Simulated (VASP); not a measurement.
# Zn16HNO15 (a cell with a defect) in VASP: a series of runs

Runs on Zn16HNO15 (a cell with a defect). Level: HSE06. Tasks: single point.

All numbers are computed with VASP 6.6.1; they aren't measurements. Logs are shortened: lines on timing, memory, paths and dates and some standing lists are left out, and cuts for length are marked.

### 1 The cell of the first run

The cell holds a defect, 33 atoms: a = 6.559 Å, b = 6.559 Å, c = 10.587 Å, α = 90.00°, β = 90.00°, γ = 120.00°.

### 2 Single point, HSE06

Contents of POSCAR:

```
Zn16HNO15
1.0
    6.5590399508     -0.0000000004      0.0000000000
   -3.2795199708      5.6802952196      0.0000000000
    0.0000000000      0.0000000000     10.5865020900
Zn O N H
16 15 1 1
Direct
    0.1567298645      0.3262681199      0.2520047844
    0.3300064427      0.1647322530     -0.0012069690
    0.1710190850      0.3326603993      0.7502606863
    0.3475873184      0.1735016510      0.4979461733
    0.1567256879      0.8299103830      0.2520016447
    0.3271120493      0.6632827485      0.0037201768
    0.1710267779      0.8378126983      0.7502646872
    0.3243868263      0.6619032311      0.5010740763
    0.6506462735      0.3250646779      0.2421254609
    0.8320425966      0.1639643359     -0.0003553371
    0.6730764348      0.3362696028      0.7524806002
    0.8266193621      0.1509230743      0.5085759993
    0.6602081669      0.8298406889      0.2512104301
    0.8320451304      0.6675425964     -0.0003560105
    0.6606165703      0.8300293867      0.7555714013
    0.8266305976      0.6751343387      0.5085693494
    0.3209707363      0.1602124778      0.1856453294
    0.1673769913      0.3255133263      0.4408414416
    0.3440642041      0.1717582301      0.6850452139
    0.1655609737      0.3323319916      0.9373567275
    0.3236561688      0.6615537181      0.1919802498
    0.1673895758      0.8412937024      0.4408337376
    0.3304685142      0.6649583994      0.6882144766
    0.1655635400      0.8326865821      0.9373581890
    0.8276106858      0.1607694172      0.1857704518
    0.8350719497      0.1620793449      0.6947782381
    0.6653847631      0.3324251710      0.9396648879
    0.8276101319      0.6663163959      0.1857665429
    0.6547120969      0.8270765147      0.4399156324
    0.8350843940      0.6724533325      0.6947745151
    0.6588845624      0.8291739527      0.9414924840
    0.7080914883      0.3537742058      0.4298646339
    0.8769738083      0.4381766331      0.3992330076
```

Contents of INCAR.step1:

```
  ALGO = Normal
  EDIFF = 1E-5
  ENCUT = 520
  GGA = PE
  ISIF = 2
  ISMEAR = -1
  LASPH = T
  LCHARG = F
  LREAL = Auto
  LUSENCCL = F
  LWAVE = T
  NBANDS = 166
  NELM = 100
  PREC = Accurate
  SIGMA = 0.01
```

Contents of INCAR.step2:

```
  ALGO = Normal
  EDIFF = 1E-6
  ENCUT = 520
  GGA = PE
  HFSCREEN = 0.2079
  ISIF = 2
  ISMEAR = -1
  ISTART = 1
  LASPH = T
  LCHARG = F
  LHFCALC = T
  LREAL = Auto
  LUSENCCL = F
  LWAVE = F
  NBANDS = 166
  NELM = 100
  PREC = Accurate
  PRECFOCK = Fast
  SIGMA = 0.01
```

Contents of KPOINTS:

```
k-points
0
Gamma
  1 1 1
```

Potentials or basis: VASP PAW PBE potentials, release 64 (Zn, O, N, H).

Run with:

```sh
> cat potpaw_PBE.64/Zn/POTCAR potpaw_PBE.64/O/POTCAR potpaw_PBE.64/N/POTCAR potpaw_PBE.64/H/POTCAR > POTCAR
> cp INCAR.step1 INCAR
> mpirun -np 1 vasp_gam > vasp.out
> cp INCAR.step2 INCAR
> mpirun -np 1 vasp_gam > vasp.out
```

OUTCAR:

```text
EDIFF = 1E-6
   ENCUT = 520
   GGA = PE
   HFSCREEN = 0.2079
   ISIF = 2
   ISMEAR = -1
   ISTART = 1
   LASPH = T
   LHFCALC = T
   LREAL = Auto
   NELM = 100
   PREC = Accurate
   PRECFOCK = Fast

 ion  position               nearest neighbor table
   1  0.157  0.326  0.252-  25 2.00  18 2.00  17 2.00  21 2.01
   2  0.330  0.165  0.999-  17 1.98  24 2.00  20 2.00  27 2.01
   3  0.171  0.333  0.750-  20 1.98  26 2.00  23 2.00  19 2.02
   4  0.348  0.174  0.498-  19 1.98  22 1.98  18 1.98  32 2.17
   5  0.157  0.830  0.252-  28 2.00  22 2.00  17 2.00  21 2.01
   6  0.327  0.663  0.004-  21 1.99  31 2.00  20 2.01  24 2.01
[... 23 lines left out ...]
  30  0.835  0.672  0.695-  16 1.97  15 1.99   7 2.00  11 2.01
  31  0.659  0.829  0.941-  15 1.97   6 2.00  10 2.00  14 2.00
  32  0.708  0.354  0.430-  33 1.01   9 2.01  16 2.03  12 2.03   4 2.17
  33  0.877  0.438  0.399-  32 1.01

  LATTYP: Found a hexagonal cell.
 ALAT       =     6.5590399508
 C/A-ratio  =     1.6140322623

  Lattice vectors:

 A1 = (   6.5590399508,  -0.0000000004,   0.0000000000)
 A2 = (  -3.2795199708,   5.6802952196,   0.0000000000)
 A3 = (   0.0000000000,   0.0000000000,  10.5865020900)

Analysis of symmetry for initial positions (statically):
=====================================================================
 Subroutine PRICEL returns:
 Original cell was already a primitive cell.

 Routine SETGRP: Setting up the symmetry group for a
 hexagonal supercell.

 Subroutine GETGRP returns: Found  1 space group operations
 (whereof  1 operations were pure point group operations)
 out of a pool of 24 trial point group operations.

The static configuration has the point symmetry C_1 .

Analysis of symmetry for dynamics (positions and initial velocities):
=====================================================================
 Subroutine PRICEL returns:
 Original cell was already a primitive cell.

 Routine SETGRP: Setting up the symmetry group for a
 hexagonal supercell.

 Subroutine GETGRP returns: Found  1 space group operations
 (whereof  1 operations were pure point group operations)
 out of a pool of 24 trial point group operations.

The dynamic configuration has the point symmetry C_1 .

 Subroutine INISYM returns: Found  1 space group operations
 (whereof  1 operations are pure point group operations),
[... 144 lines left out ...]
   PSTRESS=    0.0 pullay stress
   NELECT =     288.0000    total number of electrons
   NUPDOWN=      -1.0000    fix difference up-down
   EMIN   =  10.00;   EMAX   =-10.00  energy-range for DOS
   EFERMI =   0.00;   METHOD = LEGACY
   ISMEAR =    -1;   SIGMA  =   0.01  broadening in eV -4-tet -1-fermi 0-gaus
   EFERMI_NEDOS =   21; number of points for ismear=-14 and -15
   IALGO  =     38    algorithm
   IMIX   =      1    mixing-type and parameters
     AMIX     =   0.40;   BMIX     =  1.00
     AMIX_MAG =   1.60;   BMIX_MAG =  1.00
  volume/ion in A,a.u.               =      11.95        80.66
  Fermi-wavevector in a.u.,A,eV,Ry     =   1.474182  2.785800 29.568352  2.173213
  Thomas-Fermi vector in A             =   2.588984
   LORBIT       =      0    0 simple, 1 ext, 2 COOP (PROOUT), +10 PAW based schemes
   GGA     = PE    functional components
   LHFCALC =     T    Hartree Fock is set to
   PRECFOCK=fast      Normal, Fast or Accurate (Low or Medium for compatibility)
   ENCUT4O =  -1.0   cutoff for four orbital integrals eV
   NKREDX  =     1    reduce k-point grid by
   NKREDY  =     1    reduce k-point grid by
   NKREDZ  =     1    reduce k-point grid by
   AEXX    =    0.2500 exact exchange contribution
   HFSCREEN=    0.2079 screening length (either q_TF or 0.3 A-1)
   HFSCREENC=   0.2079 screening length for correlation (either q_TF or 0.3 A-1)
   ENCUTFOCK=  -1.0 apply spherical cutoff to Coloumb kernel
   IVDW    =     0    specifies the selected vdW correction
   LEPSILON=     F    determine dielectric tensor
   LRPA    =     F    only Hartree local field effects (RPA)
 non-spin polarized calculation
  energy-cutoff  :      520.00
  volume of cell :      394.42
 maximum number of plane-waves:      5306
 NGX is ok and might be reduce to    50
  NGX = 28; NGY = 28; NGZ = 42

 number of electron     288.0000044 magnetization

 Free energy of the ion-electron system (eV)
  ---------------------------------------------------
  ext. energy  EPLUGINS =         0.00000000
  ---------------------------------------------------
  free energy    TOTEN  =      -181.44593997 eV

  energy without entropy =     -181.44593997  energy(sigma->0) =     -181.44593997

 E-fermi :   0.4574     XC(G=0):  -8.7695

 val. band max:        0.1341270467   @ k =   0.0000   0.0000   0.0000
 cond. band min:       2.3644311173   @ k =   0.0000   0.0000   0.0000
 fundamental gap:      2.2303040707
 Fermi energy:         0.4573652220

 k-point     1 :       0.0000    0.0000    0.0000
  band No.  band energies     occupation
      1     -19.2841      2.00000
      2     -18.9714      2.00000
      3     -18.9047      2.00000
      4     -18.6820      2.00000
      5     -18.6463      2.00000
      6     -18.6215      2.00000
[... 148 lines left out ...]
    155       7.4110      0.00000
    156       7.5427      0.00000
 [bands above 156 left out]

------------------------ aborting loop because EDIFF is reached ----------------------------------------

  FORCE on cell =-STRESS in cart. coord.  units (eV):
  Direction    XX          YY          ZZ          XY          YZ          ZX
  --------------------------------------------------------------------------------------
  -------------------------------------------------------------------------------------
  Total       -0.9915291      0.7624038     -8.0806776     -1.5272594      0.7460806      1.2858608
  in kB       -4.0276560      3.0969341    -32.8242408     -6.2038276      3.0306283      5.2232508
  external PRESSURE =     -11.2516542 kB  Pullay stress =       0.0000000 kB

 VOLUME and BASIS-vectors are now :
 -----------------------------------------------------------------------------
  energy-cutoff  :      520.00
  volume of cell :      394.42
      direct lattice vectors                 reciprocal lattice vectors
     6.559039951 -0.000000000  0.000000000     0.152461337  0.088023594 -0.000000000
    -3.279519971  5.680295220  0.000000000     0.000000000  0.176047188 -0.000000000
     0.000000000  0.000000000 10.586502090    -0.000000000 -0.000000000  0.094459907

 POSITION                                       TOTAL-FORCE (eV/Angst)
 -----------------------------------------------------------------------------------
     -0.04201      1.85330      2.66785        -0.001397      0.000243      0.004355
      1.62428      0.93573     10.57372         0.004191      0.002958     -0.001816
      0.03075      1.88961      7.94264         0.011700     -0.001829     -0.003095
      1.71084      0.98554      5.27151         0.059325      0.034455     -0.017674
     -1.69374      4.71414      2.66782        -0.000781     -0.002054      0.004947
     -0.02971      3.76764      0.03938        -0.004815     -0.002604      0.006652
[... 25 lines left out ...]
      3.48419      2.00954      4.55076        -0.051563     -0.029971      0.011263
      4.31510      2.48897      4.22648         0.060764      0.035101     -0.013929
 -----------------------------------------------------------------------------------
    total drift:                               -0.007578     -0.003467      0.005539

  FREE ENERGIE OF THE ION-ELECTRON SYSTEM (eV)
  ---------------------------------------------------
  free  energy   TOTEN  =      -181.4459399683 eV

  energy  without entropy=     -181.4459399683  energy(sigma->0) =     -181.44593997
```

OUTCAR.step1:

```text
EDIFF = 1E-5
   ENCUT = 520
   GGA = PE
   ISIF = 2
[... 455 lines left out ...]
     -1.69374      4.71414      2.66782        -0.005954     -0.013780      0.044952
     -0.02971      3.76764      0.03938        -0.015010     -0.008547      0.039111
[... 25 lines left out ...]
      3.48419      2.00954      4.55076        -0.204781     -0.118379      0.026975
      4.31510      2.48897      4.22648         0.315743      0.182238     -0.130207
 -----------------------------------------------------------------------------------
    total drift:                               -0.006638     -0.003361     -0.000034

  FREE ENERGIE OF THE ION-ELECTRON SYSTEM (eV)
  ---------------------------------------------------
  free  energy   TOTEN  =      -140.2595669404 eV

  energy  without entropy=     -140.2595669404  energy(sigma->0) =     -140.25956694
```

It took 2.6 min on 1 × NVIDIA H100 80GB with 1 thread of AMD EPYC 7R13 (Zen 3), shared host; peak memory 1.4 GiB.

Results:

* Free energy: -181.4459 eV
* Pressure: -1.1 GPa
* Largest force: 0.072 eV/Å
* Band gap on the k mesh: 2.23 eV

Forces in eV/Å, atoms in the order of the input:
```
Zn  -0.001  0.000  0.004
Zn   0.004  0.003 -0.002
Zn   0.012 -0.002 -0.003
Zn   0.059  0.034 -0.018
Zn  -0.001 -0.002  0.005
Zn  -0.005 -0.003  0.007
Zn   0.004  0.010 -0.003
Zn  -0.013 -0.007 -0.006
Zn  -0.001 -0.001  0.018
Zn   0.005  0.005 -0.008
Zn   0.004  0.002 -0.003
Zn  -0.010  0.008 -0.004
Zn   0.000  0.000  0.005
Zn   0.005  0.002 -0.008
Zn  -0.008 -0.005  0.000
Zn   0.002 -0.013 -0.004
O   -0.010 -0.006 -0.001
O   -0.022  0.000 -0.001
O   -0.005 -0.003  0.008
O   -0.008 -0.001 -0.003
O   -0.001  0.001  0.005
O   -0.011 -0.020 -0.001
O    0.000 -0.001  0.003
O   -0.003 -0.007 -0.003
O   -0.008  0.004  0.015
O    0.005  0.002 -0.002
O   -0.001  0.000  0.005
O   -0.001 -0.009  0.013
O   -0.004 -0.001 -0.016
O    0.003  0.004 -0.001
O    0.001  0.000  0.002
N   -0.052 -0.030  0.011
H    0.061  0.035 -0.014
```

Levels at points of the mesh, in eV from the valence-band top:
| k point | band 142 | band 143 | band 144 | band 145 | band 146 | band 147 |
| --- | --- | --- | --- | --- | --- | --- |
| (0.00, 0.00, 0.00) | -0.40 | -0.08 | 0.00 | 2.23 | 4.94 | 4.97 |

Caveat: the k points lie up to 1.11 Å⁻¹ apart; the PAW data sets were made with another functional, which shifts forces and pressure a little.

[end of part 1 of 3]
